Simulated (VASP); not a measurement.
# LaS (Fm-3m) in VASP: a series of runs

The runs below take LaS through single point, relaxation of cell and atoms, with PBEsol.

Program: VASP 6.6.1. These are calculated values, not measurements. Logs are shortened: lines on timing, memory, paths and dates and some standing lists are left out, and cuts for length are marked.

## 1. The cell of the first run

Symmetry: Fm-3m, No. 225, cubic system. The conventional cell has a = 5.807 Å, b = 5.807 Å, c = 5.807 Å, α = 90.00°, β = 90.00°, γ = 90.00°. Within 3.8 Å of La (site symmetry m-3m) lie 6 S at 2.90 Å. Within 3.8 Å of S (site symmetry m-3m) lie 6 La at 2.90 Å.

## 2. Single point, PBEsol

Input file INCAR:

```
SYSTEM = LaS
PREC = Accurate
ENCUT = 520
EDIFF = 1E-6
ISMEAR = -1
SIGMA = 0.1
LREAL = .False.
LASPH = .True.
NELM = 60
ALGO = Normal
ISIF = 2
LWAVE = .False.
LCHARG = .False.
GGA = PS
NBANDS = 16
```

Input file KPOINTS:

```
Automatic mesh
0
Gamma
  14 14 14
  0 0 0
```

Input file POSCAR:

```
LaS
1.0
    0.0000000000      2.9036036247      2.9036036247
    2.9036036247      0.0000000000      2.9036036247
    2.9036036247      2.9036036247      0.0000000000
La S
1 1
Direct
    0.0000000000      0.0000000000      0.0000000000
    0.5000000000      0.5000000000      0.5000000000
```

Potentials or basis: VASP PAW PBE potentials, release 64 (La, S).

The run is started by

```sh
cat potpaw_PBE.64/La/POTCAR potpaw_PBE.64/S/POTCAR > POTCAR
mpirun -np 1 vasp_std > vasp.out
```

OUTCAR:

```text
SYSTEM = LaS
   PREC = Accurate
   ENCUT = 520
   EDIFF = 1E-6
   ISMEAR = -1
   LREAL = .False.
   LASPH = .True.
   NELM = 60
   ISIF = 2
   GGA = PS

 ion  position               nearest neighbor table
   1  0.000  0.000  0.000-   2 2.90   2 2.90   2 2.90   2 2.90   2 2.90   2 2.90
   2  0.500  0.500  0.500-   1 2.90   1 2.90   1 2.90   1 2.90   1 2.90   1 2.90

  LATTYP: Found a face centered cubic cell.
 ALAT       =     5.8072072494

  Lattice vectors:

 A1 = (   0.0000000000,   2.9036036247,   2.9036036247)
 A2 = (   2.9036036247,   0.0000000000,   2.9036036247)
 A3 = (   2.9036036247,   2.9036036247,   0.0000000000)

Analysis of symmetry for initial positions (statically):
=====================================================================
 Subroutine PRICEL returns:
 Original cell was already a primitive cell.

 Routine SETGRP: Setting up the symmetry group for a
 face centered cubic supercell.

 Subroutine GETGRP returns: Found 48 space group operations
 (whereof 48 operations were pure point group operations)
 out of a pool of 48 trial point group operations.

The static configuration has the point symmetry O_h .

Analysis of symmetry for dynamics (positions and initial velocities):
=====================================================================
 Subroutine PRICEL returns:
 Original cell was already a primitive cell.

 Routine SETGRP: Setting up the symmetry group for a
 face centered cubic supercell.

 Subroutine GETGRP returns: Found 48 space group operations
 (whereof 48 operations were pure point group operations)
 out of a pool of 48 trial point group operations.

The dynamic configuration has the point symmetry O_h .

 Subroutine INISYM returns: Found 48 space group operations
 (whereof 48 operations are pure point group operations),
 and found     1 'primitive' translations

----------------------------------------------------------------------------------------

                                     Primitive cell

  volume of cell :      48.9601

  direct lattice vectors                    reciprocal lattice vectors
     0.000000000  2.903603625  2.903603625    -0.172199813  0.172199813  0.172199813
     2.903603625  0.000000000  2.903603625     0.172199813 -0.172199813  0.172199813
     2.903603625  2.903603625  0.000000000     0.172199813  0.172199813 -0.172199813

  length of vectors
     4.106315626  4.106315626  4.106315626     0.298258824  0.298258824  0.298258824

  position of ions in fractional coordinates (direct lattice)
     0.000000000  0.000000000  0.000000000
     0.500000000  0.500000000  0.500000000

  ion indices of the primitive-cell ions
   primitive index   ion index
                 1           1
                 2           2

----------------------------------------------------------------------------------------

 KPOINTS: Automatic mesh

Automatic generation of k-mesh.
 Grid dimensions read from file:
 generate k-points for:   14   14   14

 Generating k-lattice:

  Cartesian coordinates                     Fractional coordinates (reciprocal lattice)
    -0.012299987  0.012299987  0.012299987     0.071428571  0.000000000  0.000000000
     0.012299987 -0.012299987  0.012299987     0.000000000  0.071428571  0.000000000
     0.012299987  0.012299987 -0.012299987     0.000000000  0.000000000  0.071428571

  Length of vectors
     0.021304202  0.021304202  0.021304202

  Shift w.r.t. Gamma in fractional coordinates (k-lattice)
     0.000000000  0.000000000  0.000000000

 Subroutine IBZKPT returns following result:
 ===========================================

 Found    104 irreducible k-points:

 Following reciprocal coordinates:
            Coordinates               Weight
  0.000000  0.000000  0.000000      1.000000
  0.071429  0.000000  0.000000      8.000000
  0.142857  0.000000  0.000000      8.000000
  0.214286  0.000000  0.000000      8.000000
  0.285714  0.000000  0.000000      8.000000
  0.357143  0.000000  0.000000      8.000000
[... 16 lines left out ...]
  0.214286  0.142857  0.000000     24.000000
  0.285714  0.142857  0.000000     24.000000
 [... further k-points ...]
   k-points           NKPTS =    104   k-points in BZ     NKDIM =    104   number of bands    NBANDS=     16
   number of dos      NEDOS =    301   number of ions     NIONS =      2
   total plane-waves  NPLWV =  32768
   dimension x,y,z NGX =    32 NGY =   32 NGZ =   32
   dimension x,y,z NGXF=    64 NGYF=   64 NGZF=   64
   ions per type =               1   1
   NGX,Y,Z   is equivalent  to a cutoff of  12.96, 12.96, 12.96 a.u.
   NGXF,Y,Z  is equivalent  to a cutoff of  25.91, 25.91, 25.91 a.u.
 SYSTEM =  LaS
   PREC   = accura    normal or accurate (medium, high low for compatibility)
   ISTART =      0    job   : 0-new  1-cont  2-samecut
   ICHARG =      2    charge: 1-file 2-atom 10-const
   ISPIN  =      1    spin polarized calculation?
   LNONCOLLINEAR =      F non collinear calculations
   LSORBIT =      F    spin-orbit coupling
   LASPH  =      T    aspherical Exc in radial PAW
   ENCUT  =  520.0 eV  38.22 Ry    6.18 a.u.   7.64  7.64  7.64*2*pi/ulx,y,z
   NELM   =     60;   NELMIN=  2; NELMDL= -5     # of ELM steps
   EDIFF  = 0.1E-05   stopping-criterion for ELM
   LREAL  =      F    real-space projection
   EDIFFG = 0.1E-04   stopping-criterion for IOM
   NSW    =      0    number of steps for IOM
   IBRION =     -1    ionic relax: 0-MD 1-quasi-New 2-CG
   NFREE  =      0    steps in history (QN), initial steepest desc. (CG)
   ISIF   =      2    stress and relaxation
   ISYM   =      2    0-nonsym 1-usesym 2-fastsym
   POTIM  = 0.5000    time-step for ionic-motion
   TEBEG  =    0.0;   TEEND  =   0.0 temperature during run
   PSTRESS=    0.0 pullay stress
   NELECT =      17.0000    total number of electrons
   NUPDOWN=      -1.0000    fix difference up-down
   EMIN   =  10.00;   EMAX   =-10.00  energy-range for DOS
   EFERMI =   0.00;   METHOD = LEGACY
   ISMEAR =    -1;   SIGMA  =   0.10  broadening in eV -4-tet -1-fermi 0-gaus
   EFERMI_NEDOS =   21; number of points for ismear=-14 and -15
   IALGO  =     38    algorithm
   IMIX   =      4    mixing-type and parameters
     AMIX     =   0.40;   BMIX     =  1.00
     AMIX_MAG =   1.60;   BMIX_MAG =  1.00
  volume/ion in A,a.u.               =      24.48       165.20
  Fermi-wavevector in a.u.,A,eV,Ry     =   1.150652  2.174416 18.014098  1.323999
  Thomas-Fermi vector in A             =   2.287314
   LORBIT       =      0    0 simple, 1 ext, 2 COOP (PROOUT), +10 PAW based schemes
   GGA     = PS    functional components
   LHFCALC =     F    Hartree Fock is set to
   AEXX    =    0.0000 exact exchange contribution
   IVDW    =     0    specifies the selected vdW correction
   LEPSILON=     F    determine dielectric tensor
   LRPA    =     F    only Hartree local field effects (RPA)
 non-spin polarized calculation
  energy-cutoff  :      520.00
  volume of cell :       48.96
 maximum number of plane-waves:      1363
   NGX = 15   NGY = 15   NGZ = 15

 number of electron      17.0000000 magnetization

 Free energy of the ion-electron system (eV)
  ---------------------------------------------------
  ext. energy  EPLUGINS =         0.00000000
  ---------------------------------------------------
  free energy    TOTEN  =       -14.21698546 eV

  energy without entropy =      -14.18089881  energy(sigma->0) =      -14.19894214

 E-fermi :   8.9971     XC(G=0): -10.3483

 val. band max:        8.9851686434   @ k =   0.5000   0.2143   0.0000
 cond. band min:       9.0008626209   @ k =   0.3571   0.1429   0.0714
 fundamental gap:      0.0156939775
 Fermi energy:         8.9970630832

 k-point     1 :       0.0000    0.0000    0.0000
  band No.  band energies     occupation
      1     -23.9199      2.00000
      2      -7.4262      2.00000
      3      -7.4262      2.00000
      4      -7.4262      2.00000
      5      -4.8854      2.00000
      6       5.7836      2.00000
[... 8 lines left out ...]
     15      10.6426      0.00000
     16      11.2877      0.00000

 k-point     2 :       0.0714    0.0000    0.0000
  band No.  band energies     occupation
      1     -23.9156      2.00000
      2      -7.5286      2.00000
      3      -7.4294      2.00000
      4      -7.4294      2.00000
      5      -4.7704      2.00000
      6       5.5926      2.00000
[... 8 lines left out ...]
     15      10.8622      0.00000
     16      11.2892      0.00000

 k-point     3 :       0.1429    0.0000    0.0000
  band No.  band energies     occupation
      1     -23.9035      2.00000
      2      -7.7794      2.00000
      3      -7.4382      2.00000
      4      -7.4382      2.00000
      5      -4.4836      2.00000
      6       5.1246      2.00000
[... 8 lines left out ...]
     15      11.2910      0.00000
     16      11.3484      0.00000

 k-point     4 :       0.2143    0.0000    0.0000
  band No.  band energies     occupation
      1     -23.8860      2.00000
      2      -8.0814      2.00000
      3      -7.4509      2.00000
      4      -7.4509      2.00000
      5      -4.1265      2.00000
      6       4.5577      2.00000
[... 8 lines left out ...]
     15      11.2944      0.00000
     16      11.4352      0.00000
[... 324 lines left out ...]
 k-point    22 :       0.1429    0.1429    0.0000
  band No.  band energies     occupation
      1     -23.8982      2.00000
      2      -7.7736      2.00000
      3      -7.4850      2.00000
      4      -7.4850      2.00000
      5      -4.4343      2.00000
      6       4.5947      2.00000
[... 8 lines left out ...]
     15      11.3141      0.00000
     16      11.3580      0.00000

 k-point    23 :       0.2143    0.1429    0.0000
  band No.  band energies     occupation
      1     -23.8852      2.00000
      2      -7.9520      2.00000
      3      -7.5115      2.00000
      4      -7.5006      2.00000
      5      -4.2465      2.00000
      6       4.2791      2.00000
[... 8 lines left out ...]
     15      11.3094      0.00000
     16      11.4027      0.00000

 k-point    24 :       0.2857    0.1429    0.0000
  band No.  band energies     occupation
      1     -23.8682      2.00000
      2      -8.1793      2.00000
      3      -7.5331      2.00000
      4      -7.5137      2.00000
      5      -4.0203      2.00000
      6       4.0330      2.00000
[... 8 lines left out ...]
     15      11.2939      0.00000
     16      11.4637      0.00000

 [... further k-points ...]
[... 5 lines left out ...]
  --------------------------------------------------------------------------------------
  -------------------------------------------------------------------------------------
  Total       -0.0324273     -0.0324273     -0.0324273      0.0000000      0.0000000      0.0000000
  in kB       -1.0611548     -1.0611548     -1.0611548      0.0000000      0.0000000      0.0000000
  external PRESSURE =      -1.0611548 kB  Pullay stress =       0.0000000 kB

 VOLUME and BASIS-vectors are now :
 -----------------------------------------------------------------------------
  energy-cutoff  :      520.00
  volume of cell :       48.96
      direct lattice vectors                 reciprocal lattice vectors
     0.000000000  2.903603625  2.903603625    -0.172199813  0.172199813  0.172199813
     2.903603625  0.000000000  2.903603625     0.172199813 -0.172199813  0.172199813
     2.903603625  2.903603625  0.000000000     0.172199813  0.172199813 -0.172199813

 POSITION                                       TOTAL-FORCE (eV/Angst)
 -----------------------------------------------------------------------------------
      0.00000      0.00000      0.00000        -0.000000      0.000000     -0.000000
      2.90360      2.90360      2.90360         0.000000      0.000000      0.000000
 -----------------------------------------------------------------------------------
    total drift:                                0.000000     -0.000000     -0.000000

  FREE ENERGIE OF THE ION-ELECTRON SYSTEM (eV)
  ---------------------------------------------------
  free  energy   TOTEN  =       -14.2169854594 eV

  energy  without entropy=      -14.1808988112  energy(sigma->0) =      -14.19894214
```

Run time: 2.8 min. Hardware: 1 thread of AMD EPYC 7R13, shared host; peak memory 0.22 GiB.

Results:

```yaml
Free_energy: -14.2170 eV
Pressure: -0.1 GPa
Band_gap_on_the_k_mesh: zero (an odd number of electrons rules out a gap without spin polarisation)
```

Caveat: the PAW data sets were made with another functional, which shifts forces and pressure a little; spin-orbit coupling is left out, which moves the levels of the heavy elements.

(Part 1 of 2 ends here.)
